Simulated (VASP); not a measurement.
# Li3ClO (Pm-3m) in VASP: a series of runs

Runs on Li3ClO. Level: PBE. Tasks: single point, relaxation of cell and atoms.

All numbers are computed with VASP 6.6.1; they aren't measurements. Logs are shortened: lines on timing, memory, paths and dates and some standing lists are left out, and cuts for length are marked.

## Step 1: The structure

The structure is cubic, space group Pm-3m (No. 221). The conventional cell has a = 3.887 Å, b = 3.887 Å, c = 3.887 Å, α = 90.00°, β = 90.00°, γ = 90.00°. Li (site symmetry 4/mmm) is surrounded by 2 O at 1.94 Å. Around Cl (site symmetry m-3m) lie 12 Li at 2.75 Å. O (site symmetry m-3m) is surrounded by 6 Li at 1.94 Å.

The cell comes from a database or a generator and needn't be the stable form of this composition.

## Step 2: Single point, PBE

File INCAR:

```
  PREC = Accurate
  ENCUT = 520
  EDIFF = 1E-6
  ISMEAR = 0
  SIGMA = 0.02
  LREAL = F
  LASPH = T
  NELM = 100
  ALGO = Fast
  ISIF = 2
  LWAVE = F
  LCHARG = T
  GGA = PE
  LELF = T
  LVHAR = T
  NBANDS = 19
```

File KPOINTS:

```
regular mesh
0
Gamma
  6 6 6
```

File POSCAR:

```
Li3ClO
1.0
    3.8866154608      0.0000000000      0.0000000000
    0.0000000000      3.8866154608      0.0000000000
    0.0000000000      0.0000000000      3.8866154608
Li Cl O
3 1 1
Direct
    0.0000000000      0.5000000000      0.5000000000
    0.5000000000      0.0000000000      0.5000000000
    0.5000000000      0.5000000000      0.0000000000
    0.0000000000      0.0000000000      0.0000000000
    0.5000000000      0.5000000000      0.5000000000
```

Potentials or basis: VASP PAW PBE potentials, release 64 (Li_sv, Cl, O).

Run with:

```sh
cat potpaw_PBE.64/Li_sv/POTCAR potpaw_PBE.64/Cl/POTCAR potpaw_PBE.64/O/POTCAR > POTCAR
mpirun -np 1 vasp_std > vasp.out
```

OUTCAR:

```text
PREC = Accurate
   ENCUT = 520
   EDIFF = 1E-6
   ISMEAR = 0
   LREAL = F
   LASPH = T
   NELM = 100
   ISIF = 2
   GGA = PE

 ion  position               nearest neighbor table
   1  0.000  0.500  0.500-   5 1.94   5 1.94
   2  0.500  0.000  0.500-   5 1.94   5 1.94
   3  0.500  0.500  0.000-   5 1.94   5 1.94
   4  0.000  0.000  0.000-
   5  0.500  0.500  0.500-   1 1.94   2 1.94   3 1.94   3 1.94   2 1.94   1 1.94

  LATTYP: Found a simple cubic cell.
 ALAT       =     3.8866154608

  Lattice vectors:

 A1 = (   3.8866154608,   0.0000000000,   0.0000000000)
 A2 = (   0.0000000000,   3.8866154608,   0.0000000000)
 A3 = (   0.0000000000,   0.0000000000,   3.8866154608)

Analysis of symmetry for initial positions (statically):
=====================================================================
 Subroutine PRICEL returns:
 Original cell was already a primitive cell.

 Routine SETGRP: Setting up the symmetry group for a
 simple cubic supercell.

 Subroutine GETGRP returns: Found 48 space group operations
 (whereof 48 operations were pure point group operations)
 out of a pool of 48 trial point group operations.

The static configuration has the point symmetry O_h .

Analysis of symmetry for dynamics (positions and initial velocities):
=====================================================================
 Subroutine PRICEL returns:
 Original cell was already a primitive cell.

 Routine SETGRP: Setting up the symmetry group for a
 simple cubic supercell.

 Subroutine GETGRP returns: Found 48 space group operations
 (whereof 48 operations were pure point group operations)
 out of a pool of 48 trial point group operations.

The dynamic configuration has the point symmetry O_h .

 Subroutine INISYM returns: Found 48 space group operations
 (whereof 48 operations are pure point group operations),
 and found     1 'primitive' translations

----------------------------------------------------------------------------------------

                                     Primitive cell

  volume of cell :      58.7104

  direct lattice vectors                    reciprocal lattice vectors
     3.886615461  0.000000000  0.000000000     0.257293270  0.000000000  0.000000000
     0.000000000  3.886615461  0.000000000     0.000000000  0.257293270  0.000000000
     0.000000000  0.000000000  3.886615461     0.000000000  0.000000000  0.257293270

  length of vectors
     3.886615461  3.886615461  3.886615461     0.257293270  0.257293270  0.257293270

  position of ions in fractional coordinates (direct lattice)
     0.000000000  0.500000000  0.500000000
     0.500000000  0.000000000  0.500000000
     0.500000000  0.500000000  0.000000000
     0.000000000  0.000000000  0.000000000
     0.500000000  0.500000000  0.500000000

  ion indices of the primitive-cell ions
   primitive index   ion index
                 1           1
                 2           2
                 3           3
                 4           4
                 5           5

----------------------------------------------------------------------------------------

 KPOINTS: regular mesh

Automatic generation of k-mesh.
 Grid dimensions read from file:
 generate k-points for:    6    6    6

 Generating k-lattice:

  Cartesian coordinates                     Fractional coordinates (reciprocal lattice)
     0.042882212  0.000000000  0.000000000     0.166666667  0.000000000  0.000000000
     0.000000000  0.042882212  0.000000000     0.000000000  0.166666667  0.000000000
     0.000000000  0.000000000  0.042882212     0.000000000  0.000000000  0.166666667

  Length of vectors
     0.042882212  0.042882212  0.042882212

  Shift w.r.t. Gamma in fractional coordinates (k-lattice)
     0.000000000  0.000000000  0.000000000

 Subroutine IBZKPT returns following result:
 ===========================================

 Found     20 irreducible k-points:

 Following reciprocal coordinates:
            Coordinates               Weight
  0.000000  0.000000  0.000000      1.000000
  0.166667  0.000000  0.000000      6.000000
  0.333333  0.000000  0.000000      6.000000
  0.500000  0.000000  0.000000      3.000000
  0.166667  0.166667  0.000000     12.000000
  0.333333  0.166667  0.000000     24.000000
[... 12 lines left out ...]
  0.500000  0.500000  0.333333      6.000000
  0.500000  0.500000  0.500000      1.000000
   k-points           NKPTS =     20   k-points in BZ     NKDIM =     20   number of bands    NBANDS=     19
   number of dos      NEDOS =    301   number of ions     NIONS =      5
   total plane-waves  NPLWV =  27000
   dimension x,y,z NGX =    30 NGY =   30 NGZ =   30
   dimension x,y,z NGXF=    60 NGYF=   60 NGZF=   60
   ions per type =               3   1   1
   NGX,Y,Z   is equivalent  to a cutoff of  12.83, 12.83, 12.83 a.u.
   NGXF,Y,Z  is equivalent  to a cutoff of  25.66, 25.66, 25.66 a.u.
 SYSTEM =  unknown system
   PREC   = accura    normal or accurate (medium, high low for compatibility)
   ISTART =      0    job   : 0-new  1-cont  2-samecut
   ICHARG =      2    charge: 1-file 2-atom 10-const
   ISPIN  =      1    spin polarized calculation?
   LNONCOLLINEAR =      F non collinear calculations
   LSORBIT =      F    spin-orbit coupling
   LASPH  =      T    aspherical Exc in radial PAW
   ENCUT  =  520.0 eV  38.22 Ry    6.18 a.u.   7.23  7.23  7.23*2*pi/ulx,y,z
   NELM   =    100;   NELMIN=  2; NELMDL= -5     # of ELM steps
   EDIFF  = 0.1E-05   stopping-criterion for ELM
   LREAL  =      F    real-space projection
   EDIFFG = 0.1E-04   stopping-criterion for IOM
   NSW    =      0    number of steps for IOM
   IBRION =     -1    ionic relax: 0-MD 1-quasi-New 2-CG
   NFREE  =      0    steps in history (QN), initial steepest desc. (CG)
   ISIF   =      2    stress and relaxation
   ISYM   =      2    0-nonsym 1-usesym 2-fastsym
   POTIM  = 0.5000    time-step for ionic-motion
   TEBEG  =    0.0;   TEEND  =   0.0 temperature during run
   PSTRESS=    0.0 pullay stress
   NELECT =      22.0000    total number of electrons
   NUPDOWN=      -1.0000    fix difference up-down
   EMIN   =  10.00;   EMAX   =-10.00  energy-range for DOS
   EFERMI =   0.00;   METHOD = LEGACY
   ISMEAR =     0;   SIGMA  =   0.02  broadening in eV -4-tet -1-fermi 0-gaus
   EFERMI_NEDOS =   21; number of points for ismear=-14 and -15
   IALGO  =     68    algorithm
   IMIX   =      4    mixing-type and parameters
     AMIX     =   0.40;   BMIX     =  1.00
     AMIX_MAG =   1.60;   BMIX_MAG =  1.00
  volume/ion in A,a.u.               =      11.74        79.24
  Fermi-wavevector in a.u.,A,eV,Ry     =   1.180259  2.230367 18.953084  1.393012
  Thomas-Fermi vector in A             =   2.316555
   LORBIT       =      0    0 simple, 1 ext, 2 COOP (PROOUT), +10 PAW based schemes
   GGA     = PE    functional components
   LHFCALC =     F    Hartree Fock is set to
   AEXX    =    0.0000 exact exchange contribution
   IVDW    =     0    specifies the selected vdW correction
   LEPSILON=     F    determine dielectric tensor
   LRPA    =     F    only Hartree local field effects (RPA)
 non-spin polarized calculation
 RMM-DIIS sequential band-by-band and
 Gauss-broadening in eV      SIGMA  =   0.02
  energy-cutoff  :      520.00
  volume of cell :       58.71
 maximum number of plane-waves:      1602
 NGX is ok and might be reduce to    30
   NGX = 15   NGY = 15   NGZ = 15

 number of electron      21.9999986 magnetization

 Free energy of the ion-electron system (eV)
  ---------------------------------------------------
  ext. energy  EPLUGINS =         0.00000000
  ---------------------------------------------------
  free energy    TOTEN  =       -21.66045804 eV

  energy without entropy =      -21.66045804  energy(sigma->0) =      -21.66045804

 E-fermi :   1.9727     XC(G=0):  -9.1735

 val. band max:        1.8322038189   @ k =   0.5000   0.5000   0.0000
 cond. band min:       6.6791471757   @ k =   0.0000   0.0000   0.0000
 fundamental gap:      4.8469433568
 Fermi energy:         1.9726580684

 k-point     1 :       0.0000    0.0000    0.0000
  band No.  band energies     occupation
      1     -41.7061      2.00000
      2     -41.6372      2.00000
      3     -41.6372      2.00000
      4     -13.3140      2.00000
      5     -12.4258      2.00000
      6      -1.1912      2.00000
[... 11 lines left out ...]
     18      14.0163      0.00000
     19      14.0163      0.00000

 k-point     2 :       0.1667    0.0000    0.0000
  band No.  band energies     occupation
      1     -41.7018      2.00000
      2     -41.6412      2.00000
      3     -41.6373      2.00000
      4     -13.2637      2.00000
      5     -12.4831      2.00000
      6      -1.3198      2.00000
[... 11 lines left out ...]
     18      13.6341      0.00000
     19      13.6341      0.00000

 k-point     3 :       0.3333    0.0000    0.0000
  band No.  band energies     occupation
      1     -41.6911      2.00000
      2     -41.6512      2.00000
      3     -41.6371      2.00000
      4     -13.1347      2.00000
      5     -12.6254      2.00000
      6      -1.5973      2.00000
[... 11 lines left out ...]
     18      13.1385      0.00000
     19      13.6388      0.00000

 k-point     4 :       0.5000    0.0000    0.0000
  band No.  band energies     occupation
      1     -41.6825      2.00000
      2     -41.6592      2.00000
      3     -41.6370      2.00000
      4     -13.0319      2.00000
      5     -12.7341      2.00000
      6      -1.7409      2.00000
[... 319 lines left out ...]
     18      14.8072      0.00000
     19      16.3921      0.00000

 k-point    19 :       0.5000    0.5000    0.3333
  band No.  band energies     occupation
      1     -41.6587      2.00000
      2     -41.6585      2.00000
      3     -41.6585      2.00000
      4     -13.1463      2.00000
      5     -12.5018      2.00000
      6      -1.9014      2.00000
[... 11 lines left out ...]
     18      14.0001      0.00000
     19      18.9241      0.00000

 k-point    20 :       0.5000    0.5000    0.5000
  band No.  band energies     occupation
      1     -41.6584      2.00000
      2     -41.6584      2.00000
      3     -41.6584      2.00000
      4     -13.1635      2.00000
      5     -12.4656      2.00000
      6      -1.8044      2.00000
[... 11 lines left out ...]
     18      12.8342      0.00000
     19      19.1915      0.00000

------------------------ aborting loop because EDIFF is reached ----------------------------------------

  FORCE on cell =-STRESS in cart. coord.  units (eV):
  Direction    XX          YY          ZZ          XY          YZ          ZX
  --------------------------------------------------------------------------------------
  -------------------------------------------------------------------------------------
  Total       -0.0221937     -0.0221937     -0.0221937      0.0000000      0.0000000     -0.0000000
  in kB       -0.6056548     -0.6056548     -0.6056548      0.0000000      0.0000000     -0.0000000
  external PRESSURE =      -0.6056548 kB  Pullay stress =       0.0000000 kB

 VOLUME and BASIS-vectors are now :
 -----------------------------------------------------------------------------
  energy-cutoff  :      520.00
  volume of cell :       58.71
      direct lattice vectors                 reciprocal lattice vectors
     3.886615461  0.000000000  0.000000000     0.257293270  0.000000000  0.000000000
     0.000000000  3.886615461  0.000000000     0.000000000  0.257293270  0.000000000
     0.000000000  0.000000000  3.886615461     0.000000000  0.000000000  0.257293270

 POSITION                                       TOTAL-FORCE (eV/Angst)
 -----------------------------------------------------------------------------------
      0.00000      1.94331      1.94331         0.000000      0.000000      0.000000
      1.94331      0.00000      1.94331         0.000000      0.000000      0.000000
      1.94331      1.94331      0.00000         0.000000      0.000000      0.000000
      0.00000      0.00000      0.00000         0.000000      0.000000      0.000000
      1.94331      1.94331      1.94331         0.000000      0.000000      0.000000
 -----------------------------------------------------------------------------------
    total drift:                                0.000000      0.000000      0.000000

  FREE ENERGIE OF THE ION-ELECTRON SYSTEM (eV)
  ---------------------------------------------------
  free  energy   TOTEN  =       -21.6604580352 eV

  energy  without entropy=      -21.6604580352  energy(sigma->0) =      -21.66045804
```

It took 34 s on 1 thread of Intel Xeon Platinum 8259CL at 2.50GHz (Skylake/Cascade Lake), shared host; peak memory 0.16 GiB.

Results:

| Item | Value |
| --- | --- |
| Free energy | -21.6605 eV |
| Band gap on the k mesh | 4.85 eV, indirect (least direct gap 4.86 eV) |

Caveat: the cutoff is under 1.25 times the usual one of these potentials, so pressure, stress and relaxed cells hold a basis-set (Pulay) error.

[end of part 1 of 2]
